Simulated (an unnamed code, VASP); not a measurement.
## Cs3Bi2I9: VASP beside the unnamed code

One calculation is typed for both programs; each brings its own data sets. How far apart do they land? The cell is taken from a series of runs on this material, whose earlier steps may have relaxed, scaled, displaced or heated it; both programs get it as it stands.

Method: plane waves, with VASP 6.6.1 beside it; PBE, in the unnamed code.

## (1) Set-up

Symmetry: P6_3/mmc, No. 194, hexagonal system. Conventional cell: a = 8.404 Å, b = 8.404 Å, c = 21.183 Å, α = 90.00°, β = 90.00°, γ = 120.00°. Cs has 12 I at 4.20 to 4.25 Å nearest. Nearest to Cs lie 12 I at 4.20 to 4.30 Å. Nearest to Bi lie 6 I at 2.93 to 3.24 Å. Nearest to I lie 1 Bi at 2.93 Å and 4 Cs at 4.20 to 4.30 Å. Nearest to I lie 2 Bi at 3.24 Å and 4 Cs at 4.20 to 4.25 Å. Farther neighbours and most contacts between anions are not listed.

## (2) VASP: single point, PBE

With cell and atoms fixed, the geometry can't cause a difference; cores, projectors, grids and the points listed under the comparison can.

Lines of VASP's logs that name or quote its potential files are left out.

The input, INCAR:

```
SYSTEM = Cs3Bi2I9
PREC = Accurate
ENCUT = 400
EDIFF = 1E-06
NELM = 120
ISMEAR = -1
SIGMA = 0.02
LREAL = .FALSE.
ALGO = Normal
GGA = PE
NBANDS = 140
LORBIT = 11
LWAVE = .FALSE.
LCHARG = .FALSE.
ISIF = 2
LASPH = .TRUE.
GGA_COMPAT = .FALSE.
EFERMI = MIDGAP
KPAR = 2
```

The input, POSCAR:

```
Cs3Bi2I9
1.0
    8.4040000000      0.0000000000      0.0000000000
   -4.2020000000      7.2780774934      0.0000000000
    0.0000000000      0.0000000000     21.1830000000
Cs Bi I
6 4 18
Direct
    0.3333333334      0.6666666668      0.0819000000
    0.6666666668      0.3333333334      0.5819000000
    0.3333333334      0.6666666668      0.4181000000
    0.6666666668      0.3333333334      0.9181000000
    0.0000000001      0.0000000001      0.2500000000
    0.0000000001      0.0000000001      0.7500000000
    0.3333333334      0.6666666668      0.8454000000
    0.6666666668      0.3333333334      0.3454000000
    0.3333333334      0.6666666668      0.6546000000
    0.6666666668      0.3333333334      0.1546000000
    0.8369000001      0.6738000001      0.0805000000
    0.1631000001      0.8369000001      0.5805000000
    0.3262000001      0.1631000001      0.0805000000
    0.1631000001      0.3262000001      0.5805000000
    0.8369000001      0.1631000001      0.0805000000
    0.6738000001      0.8369000001      0.5805000000
    0.3262000001      0.1631000001      0.4195000000
    0.1631000001      0.8369000001      0.9195000000
    0.8369000001      0.6738000001      0.4195000000
    0.6738000001      0.8369000001      0.9195000000
    0.8369000001      0.1631000001      0.4195000000
    0.1631000001      0.3262000001      0.9195000000
    0.4929000001      0.9858000001      0.2500000000
    0.5071000001      0.4929000001      0.7500000000
    0.0142000001      0.5071000001      0.2500000000
    0.5071000001      0.0142000001      0.7500000000
    0.4929000001      0.5071000001      0.2500000000
    0.9858000001      0.4929000001      0.7500000000
```

The input, KPOINTS:

```
Automatic mesh
0
Gamma
3 3 1
0 0 0
```

Potentials, in the order of the species: Cs_sv, Bi_d and I (PBE family, release 64).

Run with:

```sh
> mpirun -np 4 vasp_std
```

Numbers of over 12 decimals in the logs are rounded to 6 here.

Log:

```text
[banner, memory and clock lines left out]
running    4 mpi-ranks, on    1 nodes
 distrk:  each k-point on    2 cores,    2 groups
 distr:  one band on    1 cores,    2 groups

 POSCAR found type information on POSCAR CsBiI
 POSCAR found :  3 types and      28 ions
|                                                                             |
|               ----> ADVICE to this user running VASP <----                  |
|                                                                             |
|     You have a (more or less) 'large supercell' and for larger cells it     |
|     might be more efficient to use real-space projection operators.         |
|     Therefore, try LREAL= Auto in the INCAR file.                           |
|     Mind: For very accurate calculation, you might also keep the            |
|     reciprocal projection scheme (i.e. LREAL=.FALSE.).                      |
|                                                                             |

 LDA part: xc-table for (Slater+PW92), standard interpolation
 POSCAR, INCAR and KPOINTS ok, starting setup
 FFT: planning ... GRIDC
 FFT: planning ... GRID_SOFT
 FFT: planning ... GRID
 WAVECAR not read
 entering main loop
       N       E                     dE             d eps       ncg     rms          rms(c)
DAV:   1     0.183328859398E+04    0.18333E+04   -0.84937E+04   920   0.119E+03
DAV:   2     0.140613481949E+03   -0.16927E+04   -0.16562E+04  1064   0.265E+02
DAV:   3    -0.674615239989E+02   -0.20808E+03   -0.20665E+03   968   0.119E+02
DAV:   4    -0.771310816152E+02   -0.96696E+01   -0.96409E+01  1008   0.320E+01
DAV:   5    -0.774386580577E+02   -0.30758E+00   -0.30739E+00  1056   0.531E+00    0.107E+01
DAV:   6    -0.751488872874E+02    0.22898E+01   -0.32163E+00  1080   0.554E+00    0.829E+00
DAV:   7    -0.750814261755E+02    0.67461E-01   -0.24219E+00  1008   0.303E+00    0.293E+00
DAV:   8    -0.750741660919E+02    0.72601E-02   -0.24950E-01  1032   0.160E+00    0.126E+00
DAV:   9    -0.750856367039E+02   -0.11471E-01   -0.38380E-02   944   0.517E-01    0.231E-01
DAV:  10    -0.750856553494E+02   -0.18646E-04   -0.37100E-03  1024   0.163E-01    0.113E-01
DAV:  11    -0.750864268513E+02   -0.77150E-03   -0.12907E-03   984   0.829E-02    0.614E-02
DAV:  12    -0.750865098862E+02   -0.83035E-04   -0.26287E-04   944   0.437E-02    0.207E-02
DAV:  13    -0.750865253506E+02   -0.15464E-04   -0.39857E-05   920   0.181E-02    0.968E-03
DAV:  14    -0.750865276696E+02   -0.23189E-05   -0.86815E-06   864   0.801E-03    0.435E-03
DAV:  15    -0.750865288408E+02   -0.11713E-05   -0.94208E-07   584   0.298E-03    0.225E-03
DAV:  16    -0.750865290127E+02   -0.17187E-06   -0.83277E-07   560   0.234E-03
   1 F= -.75086529E+02 E0= -.75086529E+02  d E =0.000000E+00
```

OUTCAR, selected parts (step 2):

```text
ion  position               nearest neighbor table
   1  0.333  0.667  0.082-
   2  0.667  0.333  0.582-
   3  0.333  0.667  0.418-
   4  0.667  0.333  0.918-
   5  0.000  0.000  0.250-
   6  0.000  0.000  0.750-
   7  0.333  0.667  0.845-  18 2.93  22 2.93  20 2.93  26 3.24  28 3.24  24 3.24
   8  0.667  0.333  0.345-  21 2.93  19 2.93  17 2.93  23 3.24  25 3.24  27 3.24
   9  0.333  0.667  0.655-  12 2.93  14 2.93  16 2.93  26 3.24  28 3.24  24 3.24
  10  0.667  0.333  0.155-  15 2.93  11 2.93  13 2.93  23 3.24  25 3.24  27 3.24
  11  0.837  0.674  0.081-  10 2.93
  12  0.163  0.837  0.581-   9 2.93
  13  0.326  0.163  0.081-  10 2.93
  14  0.163  0.326  0.581-   9 2.93
  15  0.837  0.163  0.081-  10 2.93
  16  0.674  0.837  0.581-   9 2.93
  17  0.326  0.163  0.419-   8 2.93
  18  0.163  0.837  0.919-   7 2.93
  19  0.837  0.674  0.419-   8 2.93
  20  0.674  0.837  0.919-   7 2.93
  21  0.837  0.163  0.419-   8 2.93
  22  0.163  0.326  0.919-   7 2.93
  23  0.493  0.986  0.250-   8 3.24  10 3.24
  24  0.507  0.493  0.750-   7 3.24   9 3.24
  25  0.014  0.507  0.250-   8 3.24  10 3.24
  26  0.507  0.014  0.750-   7 3.24   9 3.24
  27  0.493  0.507  0.250-   8 3.24  10 3.24
  28  0.986  0.493  0.750-   7 3.24   9 3.24

  LATTYP: Found a hexagonal cell.
 ALAT       =     8.4040000000
 C/A-ratio  =     2.5205854355

 Subroutine GETGRP returns: Found 24 space group operations
 (whereof 12 operations were pure point group operations)

The static configuration has the point symmetry D_3d.
 The point group associated with its full space group is D_6h.

 Found      3 irreducible k-points:

   k-points           NKPTS =      3   k-points in BZ     NKDIM =      3   number of bands    NBANDS=    140

   dimension x,y,z NGX =    56 NGY =   56 NGZ =  140
   dimension x,y,z NGXF=   112 NGYF=  112 NGZF=  280

   ENCUT  =  400.0 eV  29.40 Ry    5.42 a.u.  13.70 13.70 34.54*2*pi/ulx,y,z

   NELECT =     240.0000    total number of electrons

 k-points in reciprocal lattice and weights: Automatic mesh
   0.00000000  0.00000000  0.00000000       0.111
   0.33333333  0.00000000  0.00000000       0.667
   0.33333333  0.33333333  0.00000000       0.222

 average (electrostatic) potential at core
       1 -48.6879       2 -48.6879       3 -48.6879       4 -48.6879       5 -48.6835
       6 -48.6835       7-109.0108       8-109.0108       9-109.0108      10-109.0108
      11 -92.9606      12 -92.9606      13 -92.9606      14 -92.9606      15 -92.9606
      16 -92.9606      17 -92.9606      18 -92.9606      19 -92.9606      20 -92.9606
      21 -92.9606      22 -92.9606      23 -93.0410      24 -93.0410      25 -93.0410
      26 -93.0410      27 -93.0410      28 -93.0410

 E-fermi :   2.7975

 k-point     1 :       0.0000    0.0000    0.0000
  band No.  band energies     occupation
    ...
    116       1.4308      2.00000
    117       1.4337      2.00000
    118       1.4849      2.00000
    119       1.4849      2.00000
    120       1.5834      2.00000
    121       3.8498      0.00000
    122       4.0689      0.00000
    123       4.1524      0.00000
    124       4.3798      0.00000
    125       4.5811      0.00000
    ...

 k-point     2 :       0.3333    0.0000    0.0000
  band No.  band energies     occupation
    ...
    116       1.3478      2.00000
    117       1.4122      2.00000
    118       1.4614      2.00000
    119       1.4909      2.00000
    120       1.6766      2.00000
    121       4.2126      0.00000
    122       4.2316      0.00000
    123       4.5358      0.00000
    124       4.6703      0.00000
    125       4.8457      0.00000
    ...

 k-point     3 :       0.3333    0.3333    0.0000
  band No.  band energies     occupation
    ...
    116       1.2833      2.00000
    117       1.2904      2.00000
    118       1.2904      2.00000
    119       1.7453      2.00000
    120       1.7453      2.00000
    121       4.3905      0.00000
    122       4.5137      0.00000
    123       4.7589      0.00000
    124       4.7589      0.00000
    125       4.9126      0.00000
    ...

  Total        9.8637465      9.8637465      9.4499152      0.0000000     -0.0000000      0.0000000
  in kB       12.1972605     12.1972605     11.6855271      0.0000000     -0.0000000      0.0000000
  external PRESSURE =      12.0266827 kB  Pullay stress =       0.0000000 kB

  energy-cutoff  :      400.00
  volume of cell :     1295.66
      direct lattice vectors                 reciprocal lattice vectors
     8.404000000  0.000000000  0.000000000     0.118990957  0.068699461  0.000000000
    -4.202000000  7.278077493  0.000000000     0.000000000  0.137398922  0.000000000
     0.000000000  0.000000000 21.183000000     0.000000000  0.000000000  0.047207667

 POSITION                                       TOTAL-FORCE (eV/Angst)
 -----------------------------------------------------------------------------------
      0.00000      4.85205      1.73489         0.000000      0.000000     -0.058465
      4.20200      2.42603     12.32639         0.000000      0.000000     -0.058465
      0.00000      4.85205      8.85661         0.000000      0.000000      0.058465
      4.20200      2.42603     19.44811         0.000000      0.000000      0.058465
      0.00000      0.00000      5.29575         0.000000      0.000000     -0.000000
      0.00000      0.00000     15.88725         0.000000      0.000000     -0.000000
      0.00000      4.85205     17.90811         0.000000      0.000000     -0.261114
      4.20200      2.42603      7.31661         0.000000      0.000000     -0.261114
      0.00000      4.85205     13.86639         0.000000      0.000000      0.261114
      4.20200      2.42603      3.27489         0.000000      0.000000      0.261114
      4.20200      4.90397      1.70523         0.000000      0.177670     -0.100553
     -2.14596      6.09102     12.29673        -0.153867      0.088835     -0.100553
      2.05604      1.18705      1.70523        -0.153867     -0.088835     -0.100553
      0.00000      2.37411     12.29673        -0.000000     -0.177670     -0.100553
      6.34796      1.18705      1.70523         0.153867     -0.088835     -0.100553
      2.14596      6.09102     12.29673         0.153867      0.088835     -0.100553
      2.05604      1.18705      8.88627        -0.153867     -0.088835      0.100553
     -2.14596      6.09102     19.47777        -0.153867      0.088835      0.100553
      4.20200      4.90397      8.88627         0.000000      0.177670      0.100553
      2.14596      6.09102     19.47777         0.153867      0.088835      0.100553
      6.34796      1.18705      8.88627         0.153867     -0.088835      0.100553
      0.00000      2.37411     19.47777        -0.000000     -0.177670      0.100553
      0.00000      7.17473      5.29575         0.000000     -0.037549     -0.000000
      2.19050      3.58736     15.88725         0.032519     -0.018775     -0.000000
     -2.01150      3.69071      5.29575         0.032519      0.018775     -0.000000
      4.20200      0.10335     15.88725         0.000000      0.037549     -0.000000
      2.01150      3.69071      5.29575        -0.032519      0.018775     -0.000000
      6.21350      3.58736     15.88725        -0.032519     -0.018775     -0.000000
 -----------------------------------------------------------------------------------
    total drift:                               -0.000003     -0.000006      0.000000

  FREE ENERGIE OF THE ION-ELECTRON SYSTEM (eV)
  ---------------------------------------------------
  free  energy   TOTEN  =       -75.0865290127 eV

  energy  without entropy=      -75.0865290127  energy(sigma->0) =      -75.08652901

 total charge
# of ion       s       p       d       tot
------------------------------------------
    1        1.840   4.708   0.017   6.565
    2        1.840   4.708   0.017   6.565
    3        1.840   4.708   0.017   6.565
    4        1.840   4.708   0.017   6.565
    5        1.839   4.709   0.016   6.564
    6        1.839   4.709   0.016   6.564
    7        1.632   1.027   9.966  12.626
    8        1.632   1.027   9.966  12.626
    9        1.632   1.027   9.966  12.626
   10        1.632   1.027   9.966  12.626
   11        1.513   2.786   0.011   4.309
   12        1.513   2.786   0.011   4.309
   13        1.513   2.786   0.011   4.309
   14        1.513   2.786   0.011   4.309
   15        1.513   2.786   0.011   4.309
   16        1.513   2.786   0.011   4.309
   17        1.513   2.786   0.011   4.309
   18        1.513   2.786   0.011   4.309
   19        1.513   2.786   0.011   4.309
   20        1.513   2.786   0.011   4.309
   21        1.513   2.786   0.011   4.309
   22        1.513   2.786   0.011   4.309
   23        1.510   2.789   0.009   4.309
   24        1.510   2.789   0.009   4.309
   25        1.510   2.789   0.009   4.309
   26        1.510   2.789   0.009   4.309
   27        1.510   2.789   0.009   4.309
   28        1.510   2.789   0.009   4.309
--------------------------------------------------
tot         44.781  82.521  40.150 167.452
```

The run ends at a pressure of 1.20 GPa, with forces up to 0.26 eV/Å.

(Part 1 of 2 ends here.)

[Lines on the potential files, build, host, timing and source positions are cut from VASP's logs without a mark.]

[Logs are printed without paths, hosts, clocks, repeated set-up lines and the standing remarks that a program may print on its own settings, such as how far it seeks lower states.]

[Hosts, paths, dates, database ids (printed as entryN), source tags and the programs' standing remarks are cut or masked in the printed files.]

[VASP runs that did not converge can be left out without a line of their own.]
